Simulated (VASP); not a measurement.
# NbRu (P4/mmm) in VASP: density of states with PBE

Aim: the density of states of NbRu with PBE.

All numbers are computed with VASP 6.6.1; they aren't measurements. Logs are shortened: lines on timing, memory, paths and dates and some standing lists are left out, and cuts for length are marked.

## 1. The crystal as given

It takes space group P4/mmm (No. 123, tetragonal). The conventional cell has a = 3.070 Å, b = 3.070 Å, c = 3.427 Å, α = 90.00°, β = 90.00°, γ = 90.00°. Ru (site symmetry 4/mmm) is surrounded by 8 Nb at 2.77 Å and 4 Ru at 3.07 Å. Nb (site symmetry 4/mmm) is surrounded by 8 Ru at 2.77 Å and 4 Nb at 3.07 Å.

## 2. Density of states, PBE

POSCAR reads:

```
NbRu
1.0
    3.0699064500      0.0000000000      0.0000000000
    0.0000000000      3.0699064500      0.0000000000
    0.0000000000      0.0000000000      3.4268723100
Ru Nb
1 1
Direct
    0.5000000000      0.5000000000      0.5000000000
    0.0000000000      0.0000000000      0.0000000000
```

INCAR.step1 reads:

```
ALGO = Normal
EDIFF = 1E-7
ENCUT = 520
GGA = PE
ISIF = 2
ISMEAR = -1
LASPH = T
LCHARG = T
LMAXMIX = 4
LREAL = F
LWAVE = F
NBANDS = 20
NELM = 100
PREC = Accurate
SIGMA = 0.1
```

KPOINTS.step1 reads:

```
k-points
0
Gamma
  11 11 10
```

INCAR.step2 reads:

```
ALGO = Normal
EDIFF = 1E-7
ENCUT = 520
GGA = PE
ICHARG = 11
ISIF = 2
ISMEAR = -5
LASPH = T
LCHARG = F
LMAXMIX = 4
LORBIT = 10
LREAL = F
LWAVE = F
NBANDS = 20
NEDOS = 2001
NELM = 100
PREC = Accurate
SIGMA = 0.1
```

KPOINTS.step2 reads:

```
k-points
0
Gamma
  17 17 15
```

Potentials or basis: VASP PAW PBE potentials, release 64 (Ru_pv, Nb_sv).

Command:

```bash
> cat potpaw_PBE.64/Ru_pv/POTCAR potpaw_PBE.64/Nb_sv/POTCAR > POTCAR
> cp INCAR.step1 INCAR
> cp KPOINTS.step1 KPOINTS
> mpirun -np 1 vasp_std > vasp.out
> cp INCAR.step2 INCAR
> cp KPOINTS.step2 KPOINTS
> mpirun -np 1 vasp_std > vasp.out
```

OUTCAR:

```text
EDIFF = 1E-7
   ENCUT = 520
   GGA = PE
   ICHARG = 11
   ISIF = 2
   ISMEAR = -5
   LASPH = T
   LORBIT = 10
   LREAL = F
   NELM = 100
   PREC = Accurate

 ion  position               nearest neighbor table
   1  0.500  0.500  0.500-   2 2.77   2 2.77   2 2.77   2 2.77   2 2.77   2 2.77   2 2.77   2 2.77

   2  0.000  0.000  0.000-   1 2.77   1 2.77   1 2.77   1 2.77   1 2.77   1 2.77   1 2.77   1 2.77

  LATTYP: Found a simple tetragonal cell.
 ALAT       =     3.0699064500
 C/A-ratio  =     1.1162790677

  Lattice vectors:

 A1 = (   3.0699064500,   0.0000000000,   0.0000000000)
 A2 = (   0.0000000000,   3.0699064500,   0.0000000000)
 A3 = (   0.0000000000,   0.0000000000,   3.4268723100)

Analysis of symmetry for initial positions (statically):
=====================================================================
 Subroutine PRICEL returns:
 Original cell was already a primitive cell.

 Routine SETGRP: Setting up the symmetry group for a
 simple tetragonal supercell.

 Subroutine GETGRP returns: Found 16 space group operations
 (whereof 16 operations were pure point group operations)
 out of a pool of 16 trial point group operations.

The static configuration has the point symmetry D_4h.

Analysis of symmetry for dynamics (positions and initial velocities):
=====================================================================
 Subroutine PRICEL returns:
 Original cell was already a primitive cell.

 Routine SETGRP: Setting up the symmetry group for a
 simple tetragonal supercell.

 Subroutine GETGRP returns: Found 16 space group operations
 (whereof 16 operations were pure point group operations)
 out of a pool of 16 trial point group operations.

The dynamic configuration has the point symmetry D_4h.

 Subroutine INISYM returns: Found 16 space group operations
 (whereof 16 operations are pure point group operations),
 and found     1 'primitive' translations

----------------------------------------------------------------------------------------

                                     Primitive cell

  volume of cell :      32.2960

  direct lattice vectors                    reciprocal lattice vectors
     3.069906450  0.000000000  0.000000000     0.325742825  0.000000000  0.000000000
     0.000000000  3.069906450  0.000000000     0.000000000  0.325742825  0.000000000
     0.000000000  0.000000000  3.426872310     0.000000000  0.000000000  0.291811281

  length of vectors
     3.069906450  3.069906450  3.426872310     0.325742825  0.325742825  0.291811281

  position of ions in fractional coordinates (direct lattice)
     0.500000000  0.500000000  0.500000000
     0.000000000  0.000000000  0.000000000

  ion indices of the primitive-cell ions
   primitive index   ion index
                 1           1
                 2           2

----------------------------------------------------------------------------------------

 KPOINTS: k-points

Automatic generation of k-mesh.
 Grid dimensions read from file:
 generate k-points for:   17   17   15

 Generating k-lattice:

  Cartesian coordinates                     Fractional coordinates (reciprocal lattice)
     0.019161343  0.000000000  0.000000000     0.058823529  0.000000000  0.000000000
     0.000000000  0.019161343  0.000000000     0.000000000  0.058823529  0.000000000
     0.000000000  0.000000000  0.019454085     0.000000000  0.000000000  0.066666667

  Length of vectors
     0.019161343  0.019161343  0.019454085

  Shift w.r.t. Gamma in fractional coordinates (k-lattice)
     0.000000000  0.000000000  0.000000000

 TETIRR: Found   6470 inequivalent tetrahedra from    26010

 Subroutine IBZKPT returns following result:
 ===========================================

 Found    360 irreducible k-points:

 Following reciprocal coordinates:
            Coordinates               Weight
  0.000000  0.000000  0.000000      1.000000
  0.058824  0.000000  0.000000      4.000000
  0.117647  0.000000  0.000000      4.000000
  0.176471  0.000000  0.000000      4.000000
  0.235294  0.000000  0.000000      4.000000
  0.294118  0.000000  0.000000      4.000000
[... 16 lines left out ...]
  0.411765  0.117647  0.000000      8.000000
  0.470588  0.117647  0.000000      8.000000
 [... further k-points ...]
   k-points           NKPTS =    360   k-points in BZ     NKDIM =    360   number of bands    NBANDS=     20
   number of dos      NEDOS =   2001   number of ions     NIONS =      2
   total plane-waves  NPLWV =  16128
   dimension x,y,z NGX =    24 NGY =   24 NGZ =   28
   dimension x,y,z NGXF=    48 NGYF=   48 NGZF=   56
   ions per type =               1   1
   NGX,Y,Z   is equivalent  to a cutoff of  13.00, 13.00, 13.58 a.u.
   NGXF,Y,Z  is equivalent  to a cutoff of  25.99, 25.99, 27.17 a.u.
 SYSTEM =  unknown system
   PREC   = accura    normal or accurate (medium, high low for compatibility)
   ISTART =      0    job   : 0-new  1-cont  2-samecut
   ICHARG =     11    charge: 1-file 2-atom 10-const
   ISPIN  =      1    spin polarized calculation?
   LNONCOLLINEAR =      F non collinear calculations
   LSORBIT =      F    spin-orbit coupling
   LASPH  =      T    aspherical Exc in radial PAW
   ENCUT  =  520.0 eV  38.22 Ry    6.18 a.u.   5.71  5.71  6.37*2*pi/ulx,y,z
   NELM   =    100;   NELMIN=  2; NELMDL=  0     # of ELM steps
   EDIFF  = 0.1E-06   stopping-criterion for ELM
   LREAL  =      F    real-space projection
   EDIFFG = 0.1E-05   stopping-criterion for IOM
   NSW    =      0    number of steps for IOM
   IBRION =     -1    ionic relax: 0-MD 1-quasi-New 2-CG
   NFREE  =      0    steps in history (QN), initial steepest desc. (CG)
   ISIF   =      2    stress and relaxation
   ISYM   =      2    0-nonsym 1-usesym 2-fastsym
   POTIM  = 0.5000    time-step for ionic-motion
   TEBEG  =    0.0;   TEEND  =   0.0 temperature during run
   PSTRESS=    0.0 pullay stress
   NELECT =      27.0000    total number of electrons
   NUPDOWN=      -1.0000    fix difference up-down
   EMIN   =  10.00;   EMAX   =-10.00  energy-range for DOS
   EFERMI =   0.00;   METHOD = LEGACY
   ISMEAR =    -5;   SIGMA  =   0.10  broadening in eV -4-tet -1-fermi 0-gaus
   EFERMI_NEDOS =   21; number of points for ismear=-14 and -15
   IALGO  =     38    algorithm
   IMIX   =      4    mixing-type and parameters
     AMIX     =   0.40;   BMIX     =  1.00
     AMIX_MAG =   1.60;   BMIX_MAG =  1.00
  volume/ion in A,a.u.               =      16.15       108.97
  Fermi-wavevector in a.u.,A,eV,Ry     =   1.542221  2.914376 32.360728  2.378446
  Thomas-Fermi vector in A             =   2.648056
   LORBIT       =     10    0 simple, 1 ext, 2 COOP (PROOUT), +10 PAW based schemes
   GGA     = PE    functional components
   LHFCALC =     F    Hartree Fock is set to
   AEXX    =    0.0000 exact exchange contribution
   IVDW    =     0    specifies the selected vdW correction
   LEPSILON=     F    determine dielectric tensor
   LRPA    =     F    only Hartree local field effects (RPA)
 non-spin polarized calculation
 Fermi weights with tetrahedron method with Bloechl corrections
  energy-cutoff  :      520.00
  volume of cell :       32.30
 maximum number of plane-waves:       886
 NGX is ok and might be reduce to    24

 number of electron      27.0000003 magnetization

 Free energy of the ion-electron system (eV)
  ---------------------------------------------------
  ext. energy  EPLUGINS =         0.00000000
  ---------------------------------------------------
  free energy    TOTEN  =       -19.83573233 eV

  energy without entropy =      -19.83573233  energy(sigma->0) =      -19.83573233

 E-fermi :  12.0928     XC(G=0): -13.0832

 val. band max:       12.2165338736   @ k =   0.4706   0.4706   0.1333
 cond. band min:      12.0590924959   @ k =   0.2353   0.0588   0.4000
 fundamental gap:     -0.1574413777
 Fermi energy:        12.0928361526

 k-point     1 :       0.0000    0.0000    0.0000
  band No.  band energies     occupation
      1     -43.3463      2.00000
      2     -30.7454      2.00000
      3     -30.6871      2.00000
      4     -30.6871      2.00000
      5     -19.2907      2.00000
      6     -19.1323      2.00000
[... 12 lines left out ...]
     19      18.7747      0.00000
     20      21.6323      0.00000

 k-point     2 :       0.0588    0.0000    0.0000
  band No.  band energies     occupation
      1     -43.3449      2.00000
      2     -30.7447      2.00000
      3     -30.6917      2.00000
      4     -30.6865      2.00000
      5     -19.2902      2.00000
      6     -19.1506      2.00000
[... 12 lines left out ...]
     19      19.1997      0.00000
     20      21.3733      0.00000

 k-point     3 :       0.1176    0.0000    0.0000
  band No.  band energies     occupation
      1     -43.3408      2.00000
      2     -30.7425      2.00000
      3     -30.7048      2.00000
      4     -30.6848      2.00000
      5     -19.2888      2.00000
      6     -19.2028      2.00000
[... 12 lines left out ...]
     19      20.1573      0.00000
     20      20.6982      0.00000

 k-point     4 :       0.1765    0.0000    0.0000
  band No.  band energies     occupation
      1     -43.3346      2.00000
      2     -30.7393      2.00000
      3     -30.7248      2.00000
      4     -30.6823      2.00000
      5     -19.2866      2.00000
      6     -19.2812      2.00000
[... 429 lines left out ...]
 k-point    23 :       0.4118    0.1176    0.0000
  band No.  band energies     occupation
      1     -43.3007      2.00000
      2     -30.8123      2.00000
      3     -30.7227      2.00000
      4     -30.6915      2.00000
      5     -19.6044      2.00000
      6     -19.2698      2.00000
[... 12 lines left out ...]
     19      17.3497      0.00000
     20      22.8233      0.00000

 k-point    24 :       0.4706    0.1176    0.0000
  band No.  band energies     occupation
      1     -43.2978      2.00000
      2     -30.8213      2.00000
      3     -30.7213      2.00000
      4     -30.6906      2.00000
      5     -19.6372      2.00000
      6     -19.2684      2.00000
[... 12 lines left out ...]
     19      17.1543      0.00000
     20      22.8226      0.00000

 [... further k-points ...]

------------------------ aborting loop because EDIFF is reached ----------------------------------------

  FORCE on cell =-STRESS in cart. coord.  units (eV):
  Direction    XX          YY          ZZ          XY          YZ          ZX
  --------------------------------------------------------------------------------------
  -------------------------------------------------------------------------------------
  Total       -0.4884828     -0.4884828     -0.7107495      0.0000000      0.0000000      0.0000000
  in kB      -24.2332476    -24.2332476    -35.2597270      0.0000000      0.0000000      0.0000000
  external PRESSURE =     -27.9087407 kB  Pullay stress =       0.0000000 kB

 VOLUME and BASIS-vectors are now :
 -----------------------------------------------------------------------------
  energy-cutoff  :      520.00
  volume of cell :       32.30
      direct lattice vectors                 reciprocal lattice vectors
     3.069906450  0.000000000  0.000000000     0.325742825  0.000000000  0.000000000
     0.000000000  3.069906450  0.000000000     0.000000000  0.325742825  0.000000000
     0.000000000  0.000000000  3.426872310     0.000000000  0.000000000  0.291811281

 POSITION                                       TOTAL-FORCE (eV/Angst)
 -----------------------------------------------------------------------------------
      1.53495      1.53495      1.71344         0.000000      0.000000      0.000000
      0.00000      0.00000      0.00000         0.000000      0.000000      0.000000
 -----------------------------------------------------------------------------------
    total drift:                                0.000000      0.000000     -0.000000

  FREE ENERGIE OF THE ION-ELECTRON SYSTEM (eV)
  ---------------------------------------------------
  free  energy   TOTEN  =       -19.8357323291 eV

  energy  without entropy=      -19.8357323291  energy(sigma->0) =      -19.83573233

 total charge

# of ion       s       p       d       tot
------------------------------------------
    1        0.403   6.246   6.027  12.676
    2        2.221   6.037   2.308  10.565
--------------------------------------------------
tot          2.624  12.282   8.335  23.241
```

Wall time 66 s (1 thread of Intel Xeon 6975P-C (Granite Rapids), shared host); peak memory 0.34 GiB.

Results:

```
Valence electrons inside the program's atomic spheres : Ru 12.68; Nb 10.56
```

Levels at points of the mesh, in eV from the Fermi level:
| k point | band 10 | band 11 | band 12 | band 13 | band 14 | band 15 | band 16 | band 17 |
| --- | --- | --- | --- | --- | --- | --- | --- | --- |
| (0.00, 0.00, 0.00) | -5.26 | -2.22 | -2.22 | -1.35 | 0.28 | 1.54 | 3.49 | 3.65 |

States per cell in windows of 0.5 eV (zero at the Fermi level; states under -8 eV left out):
| from (eV) | total | Ru1_d | Nb2_d | Ru1_p | Ru1_s | Nb2_p | Nb2_s |
| --- | --- | --- | --- | --- | --- | --- | --- |
| -8.0 | 0.00 | 0.00 | 0.00 | 0.00 | 0.00 | 0.00 | 0.00 |
| -7.5 | 0.01 | 0.00 | 0.00 | 0.00 | 0.00 | 0.00 | 0.00 |
| -7.0 | 0.05 | 0.00 | 0.00 | 0.00 | 0.01 | 0.00 | 0.01 |
| -6.5 | 0.09 | 0.00 | 0.00 | 0.00 | 0.02 | 0.00 | 0.01 |
| -6.0 | 0.12 | 0.00 | 0.00 | 0.00 | 0.03 | 0.00 | 0.02 |
| -5.5 | 0.54 | 0.13 | 0.08 | 0.01 | 0.07 | 0.01 | 0.03 |
| -5.0 | 1.17 | 0.39 | 0.19 | 0.02 | 0.09 | 0.01 | 0.05 |
| -4.5 | 1.75 | 0.72 | 0.31 | 0.03 | 0.07 | 0.02 | 0.05 |
| -4.0 | 1.26 | 0.61 | 0.24 | 0.02 | 0.02 | 0.02 | 0.02 |
| -3.5 | 1.71 | 0.94 | 0.31 | 0.03 | 0.01 | 0.03 | 0.00 |
| -3.0 | 1.31 | 0.74 | 0.24 | 0.02 | 0.01 | 0.02 | 0.00 |
| -2.5 | 1.83 | 1.02 | 0.28 | 0.04 | 0.03 | 0.04 | 0.01 |
| -2.0 | 1.14 | 0.56 | 0.18 | 0.05 | 0.02 | 0.03 | 0.01 |
| -1.5 | 0.73 | 0.39 | 0.10 | 0.03 | 0.01 | 0.02 | 0.01 |
| -1.0 | 0.38 | 0.15 | 0.09 | 0.02 | 0.01 | 0.01 | 0.00 |
| -0.5 | 0.93 | 0.39 | 0.29 | 0.03 | 0.01 | 0.01 | 0.00 |
| 0.0 | 1.41 | 0.50 | 0.57 | 0.04 | 0.01 | 0.01 | 0.01 |
| 0.5 | 1.38 | 0.54 | 0.56 | 0.03 | 0.01 | 0.01 | 0.01 |
| 1.0 | 1.58 | 0.54 | 0.71 | 0.04 | 0.01 | 0.02 | 0.00 |
| 1.5 | 0.94 | 0.28 | 0.44 | 0.02 | 0.01 | 0.02 | 0.00 |
| 2.0 | 0.78 | 0.17 | 0.45 | 0.01 | 0.01 | 0.01 | 0.00 |
| 2.5 | 0.91 | 0.19 | 0.57 | 0.01 | 0.00 | 0.01 | 0.00 |
| 3.0 | 1.08 | 0.24 | 0.70 | 0.01 | 0.00 | 0.01 | 0.01 |
| 3.5 | 0.49 | 0.11 | 0.29 | 0.01 | 0.00 | 0.01 | 0.01 |
| 4.0 | 0.21 | 0.05 | 0.10 | 0.01 | 0.00 | 0.01 | 0.00 |
| 4.5 | 0.25 | 0.05 | 0.11 | 0.02 | 0.00 | 0.01 | 0.01 |
| 5.0 | 0.41 | 0.05 | 0.20 | 0.03 | 0.01 | 0.02 | 0.02 |
| 5.5 | 0.30 | 0.04 | 0.12 | 0.03 | 0.01 | 0.02 | 0.01 |
| 6.0 | 0.29 | 0.04 | 0.10 | 0.03 | 0.01 | 0.02 | 0.01 |
| 6.5 | 0.25 | 0.04 | 0.08 | 0.03 | 0.01 | 0.02 | 0.01 |
| 7.0 | 0.25 | 0.03 | 0.07 | 0.03 | 0.01 | 0.02 | 0.01 |
| 7.5 | 0.24 | 0.03 | 0.06 | 0.03 | 0.02 | 0.02 | 0.01 |

Caveat: tetrahedron occupations give inexact forces and stress in metals.
